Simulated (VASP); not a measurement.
# La3InN (Pm-3m) in VASP: single point with r2SCAN

Aim: the single point of La3InN with r2SCAN.

Program: VASP 6.6.1. These are calculated values, not measurements. Logs are shortened: lines on timing, memory, paths and dates and some standing lists are left out, and cuts for length are marked.

### 1 Starting point

The structure is cubic, space group Pm-3m (No. 221). Conventional cell: a = 5.071 Å, b = 5.071 Å, c = 5.071 Å, α = 90.00°, β = 90.00°, γ = 90.00°. La (site symmetry 4/mmm) has 2 N at 2.54 Å as nearest neighbours. Around In (site symmetry m-3m) lie 12 La at 3.59 Å. N (site symmetry m-3m) has 6 La at 2.54 Å as nearest neighbours.

### 2 Single point, r2SCAN

The input, POSCAR:

```
La3InN
1.0
    5.0712482200      0.0000000000      0.0000000000
    0.0000000000      5.0712482200      0.0000000000
    0.0000000000      0.0000000000      5.0712482200
La In N
3 1 1
Direct
    0.5000000000      0.5000000000      0.0000000000
    0.0000000000      0.5000000000      0.5000000000
    0.5000000000      0.0000000000      0.5000000000
    0.0000000000      0.0000000000      0.0000000000
    0.5000000000      0.5000000000      0.5000000000
```

The input, INCAR.step1:

```
PREC = Accurate ; ENCUT = 520
ISMEAR = -1 ; SIGMA = 0.1
LREAL = False ; LASPH = True
NELM = 100 ; NBANDS = 34
GGA = PE ; ALGO = Normal
EDIFF = 1E-4 ; LWAVE = True
LCHARG = False
```

The input, INCAR.step2:

```
PREC = Accurate ; ENCUT = 520
EDIFF = 1E-6 ; ISMEAR = -1
SIGMA = 0.1 ; LREAL = False
LASPH = True ; NELM = 100
ALGO = Normal ; ISIF = 2
LWAVE = False ; LCHARG = False
METAGGA = R2SCAN ; LMIXTAU = True
NBANDS = 34 ; ISTART = 1
```

The input, KPOINTS:

```
regular mesh
0
Gamma
  7 7 7
```

Potentials or basis: VASP PAW PBE potentials, release 64 (La, In_d, N).

Started as:

```
> cat potpaw_PBE.64/La/POTCAR potpaw_PBE.64/In_d/POTCAR potpaw_PBE.64/N/POTCAR > POTCAR
> cp INCAR.step1 INCAR
> mpirun -np 1 vasp_std > vasp.out
> cp INCAR.step2 INCAR
> mpirun -np 1 vasp_std > vasp.out
```

OUTCAR:

```text
PREC = Accurate
   ENCUT = 520
   EDIFF = 1E-6
   ISMEAR = -1
   LREAL = False
   LASPH = True
   NELM = 100
   ISIF = 2
   METAGGA = R2SCAN
   ISTART = 1

 ion  position               nearest neighbor table
   1  0.500  0.500  0.000-   5 2.54   5 2.54   4 3.59   2 3.59   2 3.59   3 3.59   3 3.59   3 3.59
                             4 3.59   3 3.59   2 3.59   4 3.59   2 3.59   4 3.59
   2  0.000  0.500  0.500-   5 2.54   5 2.54   4 3.59   1 3.59   1 3.59   4 3.59   3 3.59   4 3.59
                             4 3.59   1 3.59   3 3.59   3 3.59   1 3.59   3 3.59
   3  0.500  0.000  0.500-   5 2.54   5 2.54   4 3.59   1 3.59   1 3.59   4 3.59   1 3.59   2 3.59
                             2 3.59   1 3.59   2 3.59   4 3.59   4 3.59   2 3.59
   4  0.000  0.000  0.000-   1 3.59   2 3.59   3 3.59   2 3.59   3 3.59   1 3.59   2 3.59   2 3.59
                             1 3.59   3 3.59   3 3.59   1 3.59
   5  0.500  0.500  0.500-   1 2.54   2 2.54   3 2.54   1 2.54   3 2.54   2 2.54

  LATTYP: Found a simple cubic cell.
 ALAT       =     5.0712482200

  Lattice vectors:

 A1 = (   5.0712482200,   0.0000000000,   0.0000000000)
 A2 = (   0.0000000000,   5.0712482200,   0.0000000000)
 A3 = (   0.0000000000,   0.0000000000,   5.0712482200)

Analysis of symmetry for initial positions (statically):
=====================================================================
 Subroutine PRICEL returns:
 Original cell was already a primitive cell.

 Routine SETGRP: Setting up the symmetry group for a
 simple cubic supercell.

 Subroutine GETGRP returns: Found 48 space group operations
 (whereof 48 operations were pure point group operations)
 out of a pool of 48 trial point group operations.

The static configuration has the point symmetry O_h .

Analysis of symmetry for dynamics (positions and initial velocities):
=====================================================================
 Subroutine PRICEL returns:
 Original cell was already a primitive cell.

 Routine SETGRP: Setting up the symmetry group for a
 simple cubic supercell.

 Subroutine GETGRP returns: Found 48 space group operations
 (whereof 48 operations were pure point group operations)
 out of a pool of 48 trial point group operations.

The dynamic configuration has the point symmetry O_h .

 Subroutine INISYM returns: Found 48 space group operations
 (whereof 48 operations are pure point group operations),
 and found     1 'primitive' translations

----------------------------------------------------------------------------------------

[... 97 lines left out ...]
   IBRION =     -1    ionic relax: 0-MD 1-quasi-New 2-CG
   NFREE  =      0    steps in history (QN), initial steepest desc. (CG)
   ISIF   =      2    stress and relaxation
   ISYM   =      2    0-nonsym 1-usesym 2-fastsym
   POTIM  = 0.5000    time-step for ionic-motion
   TEBEG  =    0.0;   TEEND  =   0.0 temperature during run
   PSTRESS=    0.0 pullay stress
   NELECT =      51.0000    total number of electrons
   NUPDOWN=      -1.0000    fix difference up-down
   EMIN   =  10.00;   EMAX   =-10.00  energy-range for DOS
   EFERMI =   0.00;   METHOD = LEGACY
   ISMEAR =    -1;   SIGMA  =   0.10  broadening in eV -4-tet -1-fermi 0-gaus
   EFERMI_NEDOS =   21; number of points for ismear=-14 and -15
   IALGO  =     38    algorithm
   IMIX   =      4    mixing-type and parameters
     AMIX     =   0.40;   BMIX     =  1.00
     AMIX_MAG =   1.60;   BMIX_MAG =  1.00
  volume/ion in A,a.u.               =      26.08       176.02
  Fermi-wavevector in a.u.,A,eV,Ry     =   1.197154  2.262293 19.499566  1.433178
  Thomas-Fermi vector in A             =   2.333076
   LORBIT       =      0    0 simple, 1 ext, 2 COOP (PROOUT), +10 PAW based schemes
   METAGGA = R2SCAN    functional components
   LHFCALC =     F    Hartree Fock is set to
   AEXX    =    0.0000 exact exchange contribution
   IVDW    =     0    specifies the selected vdW correction
   LEPSILON=     F    determine dielectric tensor
   LRPA    =     F    only Hartree local field effects (RPA)
 non-spin polarized calculation
  energy-cutoff  :      520.00
  volume of cell :      130.42
 maximum number of plane-waves:      3539
 NGX is ok and might be reduce to    40
   NGX = 19   NGY = 19   NGZ = 19

 number of electron      50.9999999 magnetization

 Free energy of the ion-electron system (eV)
  ---------------------------------------------------
  ext. energy  EPLUGINS =         0.00000000
  ---------------------------------------------------
  free energy    TOTEN  =      -126.24292419 eV

  energy without entropy =     -126.16457524  energy(sigma->0) =     -126.20374972

 E-fermi :   8.6490     XC(G=0): -10.8815

 val. band max:        8.5950591746   @ k =   0.4286   0.4286   0.4286
 cond. band min:       8.7111019265   @ k =   0.4286   0.1429   0.1429
 fundamental gap:      0.1160427519
 Fermi energy:         8.6489842542

 k-point     1 :       0.0000    0.0000    0.0000
  band No.  band energies     occupation
      1     -25.2837      2.00000
      2     -24.9213      2.00000
      3     -24.9213      2.00000
      4      -9.2342      2.00000
      5      -9.2342      2.00000
      6      -9.2342      2.00000
[... 729 lines left out ...]
     33      10.8585      0.00000
     34      10.8589      0.00000

------------------------ aborting loop because EDIFF is reached ----------------------------------------

  FORCE on cell =-STRESS in cart. coord.  units (eV):
  Direction    XX          YY          ZZ          XY          YZ          ZX
  --------------------------------------------------------------------------------------
  -------------------------------------------------------------------------------------
  Total        2.3531311      2.3531311      2.3531311     -0.0000000      0.0000000     -0.0000000
  in kB       28.9076047     28.9076047     28.9076047     -0.0000000      0.0000000     -0.0000000
  external PRESSURE =      28.9076047 kB  Pullay stress =       0.0000000 kB

 VOLUME and BASIS-vectors are now :
 -----------------------------------------------------------------------------
  energy-cutoff  :      520.00
  volume of cell :      130.42
      direct lattice vectors                 reciprocal lattice vectors
     5.071248220  0.000000000  0.000000000     0.197190111  0.000000000  0.000000000
     0.000000000  5.071248220  0.000000000     0.000000000  0.197190111  0.000000000
     0.000000000  0.000000000  5.071248220     0.000000000  0.000000000  0.197190111

 POSITION                                       TOTAL-FORCE (eV/Angst)
 -----------------------------------------------------------------------------------
      2.53562      2.53562      0.00000         0.000000      0.000000      0.000000
      0.00000      2.53562      2.53562         0.000000      0.000000      0.000000
      2.53562      0.00000      2.53562         0.000000      0.000000      0.000000
      0.00000      0.00000      0.00000         0.000000      0.000000      0.000000
      2.53562      2.53562      2.53562         0.000000      0.000000      0.000000
 -----------------------------------------------------------------------------------
    total drift:                               -0.000000     -0.000000      0.000000

  FREE ENERGIE OF THE ION-ELECTRON SYSTEM (eV)
  ---------------------------------------------------
  free  energy   TOTEN  =      -126.2429241943 eV

  energy  without entropy=     -126.1645752379  energy(sigma->0) =     -126.20374972
```

OUTCAR.step1:

```text
PREC = Accurate
   ENCUT = 520
   ISMEAR = -1
   LREAL = False
   LASPH = True
   NELM = 100
[... 969 lines left out ...]
      2.53562      0.00000      2.53562         0.000000      0.000000      0.000000
      0.00000      0.00000      0.00000         0.000000      0.000000      0.000000
      2.53562      2.53562      2.53562         0.000000      0.000000      0.000000
 -----------------------------------------------------------------------------------
    total drift:                                0.000000      0.000000     -0.000000

  FREE ENERGIE OF THE ION-ELECTRON SYSTEM (eV)
  ---------------------------------------------------
  free  energy   TOTEN  =       -29.9831416236 eV

  energy  without entropy=      -29.8932908128  energy(sigma->0) =      -29.93821622
```

OSZICAR.step1:

```text
N       E                     dE             d eps       ncg     rms          rms(c)
DAV:   1     0.648944254187E+03    0.64894E+03   -0.18237E+04  1360   0.218E+03
DAV:   2     0.132000365995E+03   -0.51694E+03   -0.50105E+03  1952   0.425E+02
DAV:   3    -0.114130519861E+02   -0.14341E+03   -0.14043E+03  2184   0.262E+02
DAV:   4    -0.317882975041E+02   -0.20375E+02   -0.19605E+02  2550   0.922E+01
DAV:   5    -0.338343009904E+02   -0.20460E+01   -0.20219E+01  2664   0.330E+01    0.115E+01
DAV:   6    -0.299440306108E+02    0.38903E+01   -0.35010E+01  2296   0.265E+01    0.573E+00
DAV:   7    -0.299857287234E+02   -0.41698E-01   -0.45734E+00  2560   0.171E+01    0.289E+00
DAV:   8    -0.299915685592E+02   -0.58398E-02   -0.58445E-01  2566   0.497E+00    0.959E-01
DAV:   9    -0.299824837415E+02    0.90848E-02   -0.15511E-01  2552   0.218E+00    0.339E-01
DAV:  10    -0.299830372786E+02   -0.55354E-03   -0.29472E-02  2664   0.109E+00    0.122E-01
DAV:  11    -0.299830933088E+02   -0.56030E-04   -0.27968E-03  2232   0.402E-01    0.521E-02
DAV:  12    -0.299831416236E+02   -0.48315E-04   -0.41940E-04  1952   0.169E-01
   1 F= -.29983142E+02 E0= -.29938216E+02  d E =-.898508E-01
```

Run time: 7.3 min. Hardware: 1 thread of Intel Xeon Platinum 8259CL at 2.50GHz (Skylake/Cascade Lake), shared host; peak memory 0.32 GiB.

Results:

| Quantity | Value |
| --- | --- |
| Free energy | -126.2429 eV |
| Pressure | 2.9 GPa |
| Band gap on the k mesh | none (metal or under the smearing width) |

Caveat: the PAW data sets were made with another functional, which shifts forces and pressure a little.
